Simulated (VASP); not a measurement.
# ScZn (Pm-3m) in VASP: further runs, part 2 of 2

VASP 6.6.1. Earlier steps stand in the parts before.

## Step 3: Single point, PBEsol

This run uses another cell than the first one, of 17.79 Å³/atom.

INCAR reads:

```
SYSTEM = ScZn
PREC     = Accurate       ! precision mode
ENCUT    = 520            ! plane-wave cutoff, eV
EDIFF    = 1E-7           ! SCF threshold, eV
ISMEAR   = -1             ! smearing method
SIGMA    = 0.1            ! smearing width, eV
LREAL    = .FALSE.        ! projectors in reciprocal space
LASPH    = .TRUE.         ! aspherical terms in the spheres
NELM     = 80             ! most SCF steps
ALGO     = Normal         ! electronic algorithm
ISIF     = 2              ! what is computed and relaxed
LWAVE    = .FALSE.        ! write WAVECAR
LCHARG   = .TRUE.         ! write CHGCAR
GGA      = PS             ! functional
LELF     = .TRUE.         ! ELF
LVHAR    = .TRUE.       
NBANDS   = 18             ! bands
```

KPOINTS reads:

```
regular mesh
0
G
  14 14 14
  0 0 0
```

POSCAR reads:

```
ScZn
1.0
    3.2888096395      0.0000000000      0.0000000000
    0.0000000000      3.2888096395      0.0000000000
    0.0000000000      0.0000000000      3.2888096395
Sc Zn
1 1
Direct
    0.0000000000      0.0000000000      0.0000000000
    0.5000000000      0.5000000000      0.5000000000
```

Potentials or basis: VASP PAW PBE potentials, release 64 (Sc_sv, Zn).

Launch:

```console
$ cat potpaw_PBE.64/Sc_sv/POTCAR potpaw_PBE.64/Zn/POTCAR > POTCAR
$ mpirun -np 1 vasp_std > vasp.out
```

OUTCAR:

```text
SYSTEM = ScZn
   PREC = Accurate
   ENCUT = 520
   EDIFF = 1E-7
   ISMEAR = -1
   LREAL = .FALSE.
   LASPH = .TRUE.
   NELM = 80
   ISIF = 2
   GGA = PS

 ion  position               nearest neighbor table
   1  0.000  0.000  0.000-   2 2.85   2 2.85   2 2.85   2 2.85   2 2.85   2 2.85   2 2.85   2 2.85

   2  0.500  0.500  0.500-   1 2.85   1 2.85   1 2.85   1 2.85   1 2.85   1 2.85   1 2.85   1 2.85

  LATTYP: Found a simple cubic cell.
 ALAT       =     3.2888096395

  Lattice vectors:

 A1 = (   3.2888096395,   0.0000000000,   0.0000000000)
 A2 = (   0.0000000000,   3.2888096395,   0.0000000000)
 A3 = (   0.0000000000,   0.0000000000,   3.2888096395)

Analysis of symmetry for initial positions (statically):
=====================================================================
 Subroutine PRICEL returns:
 Original cell was already a primitive cell.

 Routine SETGRP: Setting up the symmetry group for a
 simple cubic supercell.

 Subroutine GETGRP returns: Found 48 space group operations
 (whereof 48 operations were pure point group operations)
 out of a pool of 48 trial point group operations.

The static configuration has the point symmetry O_h .

Analysis of symmetry for dynamics (positions and initial velocities):
=====================================================================
 Subroutine PRICEL returns:
 Original cell was already a primitive cell.

 Routine SETGRP: Setting up the symmetry group for a
 simple cubic supercell.

 Subroutine GETGRP returns: Found 48 space group operations
 (whereof 48 operations were pure point group operations)
 out of a pool of 48 trial point group operations.

The dynamic configuration has the point symmetry O_h .

 Subroutine INISYM returns: Found 48 space group operations
 (whereof 48 operations are pure point group operations),
 and found     1 'primitive' translations

----------------------------------------------------------------------------------------

                                     Primitive cell

  volume of cell :      35.5726

  direct lattice vectors                    reciprocal lattice vectors
     3.288809640  0.000000000  0.000000000     0.304061381  0.000000000  0.000000000
     0.000000000  3.288809640  0.000000000     0.000000000  0.304061381  0.000000000
     0.000000000  0.000000000  3.288809640     0.000000000  0.000000000  0.304061381

  length of vectors
     3.288809640  3.288809640  3.288809640     0.304061381  0.304061381  0.304061381

  position of ions in fractional coordinates (direct lattice)
     0.000000000  0.000000000  0.000000000
     0.500000000  0.500000000  0.500000000

  ion indices of the primitive-cell ions
   primitive index   ion index
                 1           1
                 2           2

----------------------------------------------------------------------------------------

 KPOINTS: regular mesh

Automatic generation of k-mesh.
 Grid dimensions read from file:
 generate k-points for:   14   14   14

 Generating k-lattice:

  Cartesian coordinates                     Fractional coordinates (reciprocal lattice)
     0.021718670  0.000000000  0.000000000     0.071428571  0.000000000  0.000000000
     0.000000000  0.021718670  0.000000000     0.000000000  0.071428571  0.000000000
     0.000000000  0.000000000  0.021718670     0.000000000  0.000000000  0.071428571

  Length of vectors
     0.021718670  0.021718670  0.021718670

  Shift w.r.t. Gamma in fractional coordinates (k-lattice)
     0.000000000  0.000000000  0.000000000

 Subroutine IBZKPT returns following result:
 ===========================================

 Found    120 irreducible k-points:

 Following reciprocal coordinates:
            Coordinates               Weight
  0.000000  0.000000  0.000000      1.000000
  0.071429  0.000000  0.000000      6.000000
  0.142857  0.000000  0.000000      6.000000
  0.214286  0.000000  0.000000      6.000000
  0.285714  0.000000  0.000000      6.000000
  0.357143  0.000000  0.000000      6.000000
[... 16 lines left out ...]
  0.285714  0.214286  0.000000     24.000000
  0.357143  0.214286  0.000000     24.000000
 [... further k-points ...]
   k-points           NKPTS =    120   k-points in BZ     NKDIM =    120   number of bands    NBANDS=     18
   number of dos      NEDOS =    301   number of ions     NIONS =      2
   total plane-waves  NPLWV =  13824
   dimension x,y,z NGX =    24 NGY =   24 NGZ =   24
   dimension x,y,z NGXF=    48 NGYF=   48 NGZF=   48
   ions per type =               1   1
   NGX,Y,Z   is equivalent  to a cutoff of  12.13, 12.13, 12.13 a.u.
   NGXF,Y,Z  is equivalent  to a cutoff of  24.26, 24.26, 24.26 a.u.
 SYSTEM =  ScZn
   PREC   = accura    normal or accurate (medium, high low for compatibility)
   ISTART =      0    job   : 0-new  1-cont  2-samecut
   ICHARG =      2    charge: 1-file 2-atom 10-const
   ISPIN  =      1    spin polarized calculation?
   LNONCOLLINEAR =      F non collinear calculations
   LSORBIT =      F    spin-orbit coupling
   LASPH  =      T    aspherical Exc in radial PAW
   ENCUT  =  520.0 eV  38.22 Ry    6.18 a.u.   6.12  6.12  6.12*2*pi/ulx,y,z
   NELM   =     80;   NELMIN=  2; NELMDL= -5     # of ELM steps
   EDIFF  = 0.1E-06   stopping-criterion for ELM
   LREAL  =      F    real-space projection
   EDIFFG = 0.1E-05   stopping-criterion for IOM
   NSW    =      0    number of steps for IOM
   IBRION =     -1    ionic relax: 0-MD 1-quasi-New 2-CG
   NFREE  =      0    steps in history (QN), initial steepest desc. (CG)
   ISIF   =      2    stress and relaxation
   ISYM   =      2    0-nonsym 1-usesym 2-fastsym
   POTIM  = 0.5000    time-step for ionic-motion
   TEBEG  =    0.0;   TEEND  =   0.0 temperature during run
   PSTRESS=    0.0 pullay stress
   NELECT =      23.0000    total number of electrons
   NUPDOWN=      -1.0000    fix difference up-down
   EMIN   =  10.00;   EMAX   =-10.00  energy-range for DOS
   EFERMI =   0.00;   METHOD = LEGACY
   ISMEAR =    -1;   SIGMA  =   0.10  broadening in eV -4-tet -1-fermi 0-gaus
   EFERMI_NEDOS =   21; number of points for ismear=-14 and -15
   IALGO  =     38    algorithm
   IMIX   =      4    mixing-type and parameters
     AMIX     =   0.40;   BMIX     =  1.00
     AMIX_MAG =   1.60;   BMIX_MAG =  1.00
  volume/ion in A,a.u.               =      17.79       120.03
  Fermi-wavevector in a.u.,A,eV,Ry     =   1.415616  2.675126 27.265638  2.003968
  Thomas-Fermi vector in A             =   2.537036
   LORBIT       =      0    0 simple, 1 ext, 2 COOP (PROOUT), +10 PAW based schemes
   GGA     = PS    functional components
   LHFCALC =     F    Hartree Fock is set to
   AEXX    =    0.0000 exact exchange contribution
   IVDW    =     0    specifies the selected vdW correction
   LEPSILON=     F    determine dielectric tensor
   LRPA    =     F    only Hartree local field effects (RPA)
 non-spin polarized calculation
  energy-cutoff  :      520.00
  volume of cell :       35.57
 maximum number of plane-waves:       976
   NGX = 13   NGY = 13   NGZ = 13

 number of electron      22.9999965 magnetization

 Free energy of the ion-electron system (eV)
  ---------------------------------------------------
  ext. energy  EPLUGINS =         0.00000000
  ---------------------------------------------------
  free energy    TOTEN  =        -8.99045271 eV

  energy without entropy =       -8.93109814  energy(sigma->0) =       -8.96077542

 E-fermi :   3.8568     XC(G=0): -11.1926

 val. band max:        3.8525836223   @ k =   0.1429   0.1429   0.0000
 cond. band min:       3.8705302143   @ k =   0.1429   0.1429   0.0714
 fundamental gap:      0.0179465920
 Fermi energy:         3.8567617464

 k-point     1 :       0.0000    0.0000    0.0000
  band No.  band energies     occupation
      1     -45.4130      2.00000
      2     -24.0466      2.00000
      3     -24.0466      2.00000
      4     -24.0466      2.00000
      5      -3.9822      2.00000
      6      -3.3930      2.00000
[... 10 lines left out ...]
     17       9.5171      0.00000
     18       9.5171      0.00000
[... 463 lines left out ...]
 k-point    24 :       0.3571    0.2143    0.0000
  band No.  band energies     occupation
      1     -45.3894      2.00000
      2     -24.2154      2.00000
      3     -24.1136      2.00000
      4     -24.0237      2.00000
      5      -3.2959      2.00000
      6      -3.2404      2.00000
[... 10 lines left out ...]
     17      10.2954      0.00000
     18      13.4731      0.00000

 [... further k-points ...]

------------------------ aborting loop because EDIFF is reached ----------------------------------------

  FORCE on cell =-STRESS in cart. coord.  units (eV):
  Direction    XX          YY          ZZ          XY          YZ          ZX
  --------------------------------------------------------------------------------------
  -------------------------------------------------------------------------------------
  Total        0.2653369      0.2653369      0.2653369      0.0000000     -0.0000000      0.0000000
  in kB       11.9506629     11.9506629     11.9506629      0.0000000     -0.0000000      0.0000000
  external PRESSURE =      11.9506629 kB  Pullay stress =       0.0000000 kB

 VOLUME and BASIS-vectors are now :
 -----------------------------------------------------------------------------
  energy-cutoff  :      520.00
  volume of cell :       35.57
      direct lattice vectors                 reciprocal lattice vectors
     3.288809640  0.000000000  0.000000000     0.304061381  0.000000000  0.000000000
     0.000000000  3.288809640  0.000000000     0.000000000  0.304061381  0.000000000
     0.000000000  0.000000000  3.288809640     0.000000000  0.000000000  0.304061381

 POSITION                                       TOTAL-FORCE (eV/Angst)
 -----------------------------------------------------------------------------------
      0.00000      0.00000      0.00000         0.000000      0.000000      0.000000
      1.64440      1.64440      1.64440         0.000000      0.000000      0.000000
 -----------------------------------------------------------------------------------
    total drift:                                0.000000      0.000000     -0.000000

  FREE ENERGIE OF THE ION-ELECTRON SYSTEM (eV)
  ---------------------------------------------------
  free  energy   TOTEN  =        -8.9904527073 eV

  energy  without entropy=       -8.9310981372  energy(sigma->0) =       -8.96077542
```

It took 46 s on 1 thread of Intel Xeon Platinum 8259CL at 2.50GHz (Skylake/Cascade Lake), shared host; peak memory 0.2 GiB.

Results:

| Quantity | Value |
| --- | --- |
| Free energy | -8.9905 eV |
| Pressure | 1.2 GPa |
| Band gap on the k mesh | zero (an odd number of electrons rules out a gap without spin polarisation) |

Caveat: the PAW data sets were made with another functional, which shifts forces and pressure a little.
